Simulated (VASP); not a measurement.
# Al28As27 (a cell with a defect) in VASP: single point with HSE06

Aim: the single point of Al28As27 (a cell with a defect) with HSE06.

Everything below comes from runs of VASP 6.6.1. Logs are shortened: lines on timing, memory, paths and dates and some standing lists are left out, and cuts for length are marked.

### 1 The cell of the first run

The cell holds a defect, 55 atoms: a = 12.150 Å, b = 12.150 Å, c = 12.150 Å, α = 60.00°, β = 60.00°, γ = 60.00°.

### 2 Single point, HSE06, collinear spin, zero start

Contents of POSCAR:

```
Al28As27
1.0
    0.0000000000      8.5914735900      8.5914735900
    8.5914735900      0.0000000000      8.5914735900
    8.5914735900      8.5914735900      0.0000000000
Al As
28 27
Direct
   -0.0012714125     -0.0019058757      0.0044604372
   -0.0005700311     -0.0012141422      0.3355868389
   -0.0012236265     -0.0018777634      0.6681378367
   -0.0012829738      0.3312985354      0.0044661576
   -0.0013211283      0.3312892583      0.3351405918
   -0.0156253665      0.3370676253      0.6740685353
   -0.0014946795      0.6656974819      0.0026810834
   -0.0013256488      0.6674800323      0.3351459190
   -0.0012352120      0.6675564594      0.6681393475
    0.3319234783     -0.0019092782      0.0044741609
    0.3319664380     -0.0019701322      0.3351403580
    0.3377067136     -0.0162168817      0.6740463644
    0.3312622113      0.3306317391      0.0040969841
    0.3373793334      0.3367379041      0.3217457341
    0.3376833220      0.3370460174      0.6740627878
    0.3312659871      0.6665946952      0.0040901440
    0.3319623579      0.6674501360      0.3351454054
    0.3313071648      0.6667300400      0.6678026123
    0.6663397970     -0.0021303762      0.0026779537
    0.6680926671     -0.0019595316      0.3351389858
    0.6682125238     -0.0018743699      0.6681242948
    0.6672020849      0.3306420572      0.0040967061
    0.6680838924      0.3313206914      0.3351447220
    0.6673720006      0.3306570818      0.6677910574
    0.6663390709      0.6656957270      0.0026763234
    0.6663203944      0.6656674212      0.3349269803
    0.6673791256      0.6667542205      0.6677897088
    0.2490695165      0.2485036253      0.5864946510
    0.0825704193      0.0819429887      0.0861289702
    0.0825866951      0.0819171782      0.4187830345
    0.0835766298      0.0829394082      0.7515173522
    0.0819873569      0.4160742802      0.0857792458
    0.0833710176      0.4145526111      0.4201140913
    0.0835575681      0.4145552940      0.7515223922
    0.0819899259      0.7487333764      0.0857847153
    0.0825834044      0.7493035612      0.4187837395
    0.0820385595      0.7487588339      0.7530279404
    0.4167158023      0.0813510485      0.0857774018
    0.4151770088      0.0827576953      0.4201190992
    0.4151998969      0.0829276448      0.7515260703
    0.4189468136      0.4183384226      0.0769562443
    0.4151671296      0.4145391172      0.4201292268
    0.4191492093      0.4185030062      0.7558432389
    0.4167120785      0.7487341990      0.0857822470
    0.4166894315      0.7486898921      0.4185172102
    0.4191532795      0.7390779827      0.7558406217
    0.7493684007      0.0813657281      0.0857774305
    0.7499467222      0.0819374920      0.4187701691
    0.7494139768      0.0813863926      0.7530226229
    0.7493595834      0.4160720608      0.0857838020
    0.7493427666      0.4160348876      0.4185101270
    0.7396816820      0.4185289623      0.7558397961
    0.7493641162      0.7487261727      0.0857660992
    0.7493361983      0.7487013916      0.4185100769
    0.7494046451      0.7487684091      0.7530211110
```

Contents of INCAR.step1:

```
PREC = Accurate
ENCUT = 520
EDIFF = 1E-5
ISMEAR = -1
SIGMA = 0.01
LREAL = Auto
LASPH = True
NELM = 150
ALGO = Normal
ISIF = 2
LWAVE = True
ISPIN = 2
MAGMOM = 0 0 0 0 0 0 0 0 0 0 0 0 0 0 0 0 0 0 0 0 0 0 0 0 0 0 0 0 0 0 0 0 0 0 0 0 0 0 0 0 0 0 0 0 0 0 0 0 0 0 0 0 0 0 0
LORBIT = 11
NUPDOWN = 0.0
GGA = PE
NELECT = 218.0
NBANDS = 146
LUSENCCL = False
```

Contents of INCAR.step2:

```
PREC = Accurate
ENCUT = 520
EDIFF = 1E-7
ISMEAR = -1
SIGMA = 0.01
LREAL = Auto
LASPH = True
NELM = 150
ALGO = Normal
ISIF = 2
LWAVE = False
LCHARG = True
ISPIN = 2
MAGMOM = 0 0 0 0 0 0 0 0 0 0 0 0 0 0 0 0 0 0 0 0 0 0 0 0 0 0 0 0 0 0 0 0 0 0 0 0 0 0 0 0 0 0 0 0 0 0 0 0 0 0 0 0 0 0 0
LORBIT = 11
NUPDOWN = 0.0
GGA = PE
LHFCALC = True
HFSCREEN = 0.2079
PRECFOCK = Fast
LELF = True
LVHAR = True
ISTART = 1
NELECT = 218.0
NBANDS = 146
LUSENCCL = False
```

Contents of KPOINTS:

```
Automatic mesh
0
Gamma
  1 1 1
```

Potentials or basis: VASP PAW PBE potentials, release 64 (Al, As).

Run with:

```console
cat potpaw_PBE.64/Al/POTCAR potpaw_PBE.64/As/POTCAR > POTCAR
cp INCAR.step1 INCAR
mpirun -np 1 vasp_gam > vasp.out
cp INCAR.step2 INCAR
mpirun -np 1 vasp_gam > vasp.out
```

OUTCAR:

```text
PREC = Accurate
   ENCUT = 520
   EDIFF = 1E-7
   ISMEAR = -1
   LREAL = Auto
   LASPH = True
   NELM = 150
   ISIF = 2
   ISPIN = 2
   LORBIT = 11
   NUPDOWN = 0.0
   GGA = PE
   LHFCALC = True
   HFSCREEN = 0.2079
   PRECFOCK = Fast
   ISTART = 1
   NELECT = 218.0

 ion  position               nearest neighbor table
   1  0.999  0.998  0.004-  29 2.47  47 2.47  35 2.47  31 2.51
   2  0.999  0.999  0.336-  29 2.47  36 2.48  48 2.48  30 2.48
   3  0.999  0.998  0.668-  30 2.47  49 2.47  37 2.47  31 2.51
   4  0.999  0.331  0.004-  29 2.47  50 2.47  32 2.47  34 2.51
   5  0.999  0.331  0.335-  51 2.47  32 2.47  30 2.47  33 2.51
   6  0.984  0.337  0.674-  52 2.43  33 2.52  34 2.53  31 2.53  28 2.63
   7  0.999  0.666  0.003-  53 2.47  32 2.48  35 2.48  37 2.48
   8  0.999  0.667  0.335-  54 2.47  35 2.47  36 2.47  33 2.51
   9  0.999  0.668  0.668-  36 2.47  55 2.47  37 2.47  34 2.51
  10  0.332  0.998  0.004-  29 2.47  38 2.47  44 2.47  40 2.51
  11  0.332  0.998  0.335-  45 2.47  38 2.47  30 2.47  39 2.51
  12  0.338  0.984  0.674-  46 2.43  39 2.52  40 2.53  31 2.53  28 2.63
  13  0.331  0.331  0.004-  41 2.46  43 2.47  32 2.47  38 2.47
  14  0.337  0.337  0.322-  41 2.43  42 2.52  39 2.52  33 2.52  28 2.63
  15  0.338  0.337  0.674-  43 2.43  42 2.52  40 2.53  34 2.53  28 2.63
  16  0.331  0.667  0.004-  41 2.47  46 2.47  35 2.47  44 2.47
  17  0.332  0.667  0.335-  45 2.47  44 2.47  36 2.47  42 2.51
  18  0.331  0.667  0.668-  43 2.46  46 2.47  37 2.47  45 2.47
  19  0.666  0.998  0.003-  53 2.47  38 2.48  47 2.48  49 2.48
  20  0.668  0.998  0.335-  54 2.47  47 2.47  48 2.47  39 2.51
  21  0.668  0.998  0.668-  48 2.47  55 2.47  49 2.47  40 2.51
  22  0.667  0.331  0.004-  41 2.47  52 2.47  50 2.47  47 2.47
  23  0.668  0.331  0.335-  51 2.47  50 2.47  48 2.47  42 2.51
  24  0.667  0.331  0.668-  43 2.46  52 2.47  49 2.47  51 2.47
  25  0.666  0.666  0.003-  53 2.47  50 2.48  44 2.48  55 2.48
  26  0.666  0.666  0.335-  53 2.47  45 2.48  51 2.48  54 2.48
  27  0.667  0.667  0.668-  46 2.46  52 2.46  55 2.47  54 2.47
  28  0.249  0.249  0.586-   6 2.63  12 2.63  15 2.63  14 2.63  31 2.84  34 2.84  40 2.85  33 2.85
                            39 2.85  42 2.85
  29  0.083  0.082  0.086-  10 2.47   4 2.47   1 2.47   2 2.47
  30  0.083  0.082  0.419-   3 2.47   5 2.47  11 2.47   2 2.48
  31  0.084  0.083  0.752-   1 2.51   3 2.51  12 2.53   6 2.53  28 2.84
  32  0.082  0.416  0.086-  13 2.47   4 2.47   5 2.47   7 2.48
  33  0.083  0.415  0.420-   8 2.51   5 2.51   6 2.52  14 2.52  28 2.85
  34  0.084  0.415  0.752-   4 2.51   9 2.51  15 2.53   6 2.53  28 2.84
  35  0.082  0.749  0.086-  16 2.47   1 2.47   8 2.47   7 2.48
  36  0.083  0.749  0.419-   9 2.47   8 2.47  17 2.47   2 2.48
  37  0.082  0.749  0.753-  18 2.47   3 2.47   9 2.47   7 2.48
  38  0.417  0.081  0.086-  13 2.47  10 2.47  11 2.47  19 2.48
  39  0.415  0.083  0.420-  20 2.51  11 2.51  12 2.52  14 2.52  28 2.85
  40  0.415  0.083  0.752-  10 2.51  21 2.51  12 2.53  15 2.53  28 2.85
  41  0.419  0.418  0.077-  14 2.43  13 2.46  22 2.47  16 2.47
  42  0.415  0.415  0.420-  17 2.51  23 2.51  15 2.52  14 2.52  28 2.85
  43  0.419  0.419  0.756-  15 2.43  24 2.46  18 2.46  13 2.47
  44  0.417  0.749  0.086-  16 2.47  10 2.47  17 2.47  25 2.48
  45  0.417  0.749  0.419-  18 2.47  17 2.47  11 2.47  26 2.48
  46  0.419  0.739  0.756-  12 2.43  27 2.46  18 2.47  16 2.47
  47  0.749  0.081  0.086-  22 2.47   1 2.47  20 2.47  19 2.48
  48  0.750  0.082  0.419-  21 2.47  20 2.47  23 2.47   2 2.48
  49  0.749  0.081  0.753-  24 2.47  21 2.47   3 2.47  19 2.48
  50  0.749  0.416  0.086-  22 2.47   4 2.47  23 2.47  25 2.48
  51  0.749  0.416  0.419-  24 2.47   5 2.47  23 2.47  26 2.48
  52  0.740  0.419  0.756-   6 2.43  27 2.46  24 2.47  22 2.47
  53  0.749  0.749  0.086-   7 2.47  19 2.47  25 2.47  26 2.47
  54  0.749  0.749  0.419-  27 2.47   8 2.47  20 2.47  26 2.48
  55  0.749  0.749  0.753-  27 2.47  21 2.47   9 2.47  25 2.48

  LATTYP: Found a face centered cubic cell.
 ALAT       =    17.1829471800

  Lattice vectors:

 A1 = (   0.0000000000,   8.5914735900,   8.5914735900)
 A2 = (   8.5914735900,   0.0000000000,   8.5914735900)
 A3 = (   8.5914735900,   8.5914735900,   0.0000000000)

Analysis of symmetry for initial positions (statically):
=====================================================================
 Subroutine PRICEL returns:
 Original cell was already a primitive cell.

 Routine SETGRP: Setting up the symmetry group for a
 face centered cubic supercell.

 Subroutine GETGRP returns: Found  1 space group operations
 (whereof  1 operations were pure point group operations)
[... 226 lines left out ...]
   EFERMI =   0.00;   METHOD = LEGACY
   ISMEAR =    -1;   SIGMA  =   0.01  broadening in eV -4-tet -1-fermi 0-gaus
   EFERMI_NEDOS =   21; number of points for ismear=-14 and -15
   IALGO  =     38    algorithm
   IMIX   =      1    mixing-type and parameters
     AMIX     =   0.40;   BMIX     =  1.00
     AMIX_MAG =   1.60;   BMIX_MAG =  1.00
  volume/ion in A,a.u.               =      23.06       155.62
  Fermi-wavevector in a.u.,A,eV,Ry     =   0.910226  1.720078 11.272587  0.828512
  Thomas-Fermi vector in A             =   2.034364
   LORBIT       =     11    0 simple, 1 ext, 2 COOP (PROOUT), +10 PAW based schemes
   GGA     = PE    functional components
   LHFCALC =     T    Hartree Fock is set to
   PRECFOCK=fast      Normal, Fast or Accurate (Low or Medium for compatibility)
   ENCUT4O =  -1.0   cutoff for four orbital integrals eV
   NKREDX  =     1    reduce k-point grid by
   NKREDY  =     1    reduce k-point grid by
   NKREDZ  =     1    reduce k-point grid by
   AEXX    =    0.2500 exact exchange contribution
   HFSCREEN=    0.2079 screening length (either q_TF or 0.3 A-1)
   HFSCREENC=   0.2079 screening length for correlation (either q_TF or 0.3 A-1)
   ENCUTFOCK=  -1.0 apply spherical cutoff to Coloumb kernel
   IVDW    =     0    specifies the selected vdW correction
   LEPSILON=     F    determine dielectric tensor
   LRPA    =     F    only Hartree local field effects (RPA)
 spin polarized calculation
  energy-cutoff  :      520.00
  volume of cell :     1268.33
 maximum number of plane-waves:     17164
 NGX is ok and might be reduce to    90
  NGX = 48; NGY = 48; NGZ = 48

 number of electron     217.9999997 magnetization       0.0000000

 number of electron     217.9999997 magnetization      -0.0000000

 Free energy of the ion-electron system (eV)
  ---------------------------------------------------
  ext. energy  EPLUGINS =         0.00000000
  ---------------------------------------------------
  free energy    TOTEN  =      -292.28900586 eV

  energy without entropy =     -292.28900586  energy(sigma->0) =     -292.28900586

 E-fermi :   3.9936     XC(G=0):  -7.4422

 val. band max:        3.7454079085   @ k =   0.0000   0.0000   0.0000
 cond. band min:       5.7936456853   @ k =   0.0000   0.0000   0.0000
 fundamental gap:      2.0482377768
 Fermi energy:         3.9935731842

 spin component 1

 k-point     1 :       0.0000    0.0000    0.0000
  band No.  band energies     occupation
      1      -9.6120      1.00000
      2      -8.7853      1.00000
      3      -8.5681      1.00000
      4      -8.5679      1.00000
      5      -8.5672      1.00000
      6      -8.5492      1.00000
[... 113 lines left out ...]
    120       6.3297      0.00000
    121       6.3923      0.00000
 Fermi energy:         3.9935731842

 spin component 2

 k-point     1 :       0.0000    0.0000    0.0000
  band No.  band energies     occupation
      1      -9.6120      1.00000
      2      -8.7853      1.00000
      3      -8.5681      1.00000
      4      -8.5679      1.00000
      5      -8.5672      1.00000
      6      -8.5492      1.00000
[... 113 lines left out ...]
    120       6.3297      0.00000
    121       6.3923      0.00000
 [bands above 121 left out]

------------------------ aborting loop because EDIFF is reached ----------------------------------------

  FORCE on cell =-STRESS in cart. coord.  units (eV):
  Direction    XX          YY          ZZ          XY          YZ          ZX
  --------------------------------------------------------------------------------------
  -------------------------------------------------------------------------------------
  Total       -9.1159369     -9.1901306     -9.1914109      0.0546717      0.0514430      0.0442658
  in kB      -11.5153971    -11.6091197    -11.6107370      0.0690622      0.0649837      0.0559173
  external PRESSURE =     -11.5784179 kB  Pullay stress =       0.0000000 kB

 VOLUME and BASIS-vectors are now :
 -----------------------------------------------------------------------------
  energy-cutoff  :      520.00
  volume of cell :     1268.33
      direct lattice vectors                 reciprocal lattice vectors
     0.000000000  8.591473590  8.591473590    -0.058197234  0.058197234  0.058197234
     8.591473590  0.000000000  8.591473590     0.058197234 -0.058197234  0.058197234
     8.591473590  8.591473590  0.000000000     0.058197234  0.058197234 -0.058197234

 POSITION                                       TOTAL-FORCE (eV/Angst)
 -----------------------------------------------------------------------------------
      8.61342      8.61887     17.15565         0.001736      0.002418     -0.001650
     11.46423     11.46976     17.16762         0.003555      0.004047     -0.004582
     14.31563     14.32125     17.15630        -0.000510      0.001557     -0.002883
      2.88471      8.61882     11.42679         0.000758      0.002537     -0.002146
      5.72561     11.45947     11.42639         0.000548      0.004061     -0.002368
      8.68715     14.24847     11.35314         0.030945     -0.029623     -0.032541
[... 47 lines left out ...]
     10.02807     10.03352     12.87035         0.005219      0.000671      0.010307
     12.90258     12.90805     12.87151        -0.006579     -0.007493      0.000495
 -----------------------------------------------------------------------------------
    total drift:                               -0.009369     -0.038465      0.043294

  FREE ENERGIE OF THE ION-ELECTRON SYSTEM (eV)
  ---------------------------------------------------
  free  energy   TOTEN  =      -292.2890058629 eV

  energy  without entropy=     -292.2890058629  energy(sigma->0) =     -292.28900586

 total charge

# of ion       s       p       d       tot
------------------------------------------
    1        0.437   0.374   0.000   0.811
    2        0.435   0.379   0.000   0.814
    3        0.437   0.374   0.000   0.811
    4        0.437   0.374   0.000   0.811
    5        0.437   0.374   0.000   0.811
    6        0.446   0.379   0.000   0.825
[... 47 lines left out ...]
   54        1.184   1.745   0.022   2.952
   55        1.184   1.745   0.022   2.952
--------------------------------------------------
tot         44.533  57.334   0.635 102.501

 magnetization (x)

# of ion       s       p       d       tot
------------------------------------------
    1       -0.000  -0.000   0.000  -0.000
    2       -0.000   0.000   0.000  -0.000
    3        0.000  -0.000   0.000  -0.000
    4        0.000   0.000   0.000   0.000
    5        0.000   0.000   0.000   0.000
    6       -0.000  -0.000   0.000  -0.000
[... 47 lines left out ...]
   54       -0.000  -0.000   0.000  -0.000
   55       -0.000  -0.000   0.000  -0.000
--------------------------------------------------
tot         -0.000  -0.000   0.000  -0.000
```

Run time: 8.9 min. Hardware: 1 × NVIDIA H100 80GB with 1 thread of Intel Xeon Platinum 8481C at 2.70GHz (Sapphire Rapids), shared host; peak memory 2 GiB.

What came out:

- Free energy: -292.2890 eV
- Largest force: 0.059 eV/Å
- Net moment: 0.00 μB per cell
- Valence electrons inside the program's atomic spheres: Al 0.81, 0.82, 0.94 (each value once); As 2.95, 2.92, 2.97, 2.96 (each value once)

Forces in eV/Å, atoms in the order of the input:
```
Al   0.002  0.002 -0.002
Al   0.004  0.004 -0.005
Al  -0.001  0.002 -0.003
Al   0.001  0.003 -0.002
Al   0.001  0.004 -0.002
Al   0.031 -0.030 -0.033
Al   0.003  0.002 -0.004
Al   0.003  0.003 -0.003
Al   0.002  0.001 -0.001
Al   0.001  0.001 -0.001
Al   0.001  0.002 -0.003
Al  -0.028  0.033 -0.033
Al   0.000  0.000  0.021
Al  -0.032 -0.034  0.032
Al   0.031  0.033  0.029
Al  -0.021  0.001  0.000
Al   0.004  0.001 -0.003
Al   0.001  0.020 -0.003
Al   0.001  0.004 -0.004
Al   0.002  0.003 -0.002
Al   0.001  0.003 -0.003
Al  -0.001 -0.021  0.001
Al   0.000  0.003 -0.004
Al   0.019  0.002 -0.002
Al   0.002  0.004 -0.002
Al   0.003  0.003 -0.003
Al   0.002  0.003 -0.020
Al  -0.001  0.001  0.001
As  -0.001 -0.002  0.002
As   0.003 -0.003  0.010
As  -0.006 -0.007 -0.021
As  -0.010  0.008  0.002
As  -0.002 -0.022  0.000
As   0.022 -0.006  0.007
As  -0.001  0.006  0.011
As  -0.008 -0.003  0.002
As  -0.006  0.001  0.007
As   0.008 -0.009 -0.001
As  -0.024 -0.002  0.000
As  -0.005  0.021  0.008
As   0.031  0.034 -0.032
As  -0.002  0.000  0.023
As  -0.031 -0.031 -0.039
As  -0.001 -0.012 -0.006
As   0.005 -0.009  0.001
As   0.035 -0.029  0.028
As   0.008  0.000  0.006
As   0.001 -0.010  0.003
As   0.002 -0.007  0.007
As  -0.009 -0.001 -0.007
As  -0.006  0.000  0.000
As  -0.030  0.038  0.030
As  -0.001 -0.003  0.003
As   0.005  0.001  0.010
As  -0.007 -0.007  0.000
```

Caveat: the k points lie up to 0.63 Å⁻¹ apart; the cell carries a net charge on a neutralising background, which shifts energy and pressure; the cell is charged against a uniform background, so pressure and absolute levels hang on convention; the PAW data sets were made with another functional, which shifts forces and pressure a little; the total moment is fixed, so each spin has its own Fermi level.
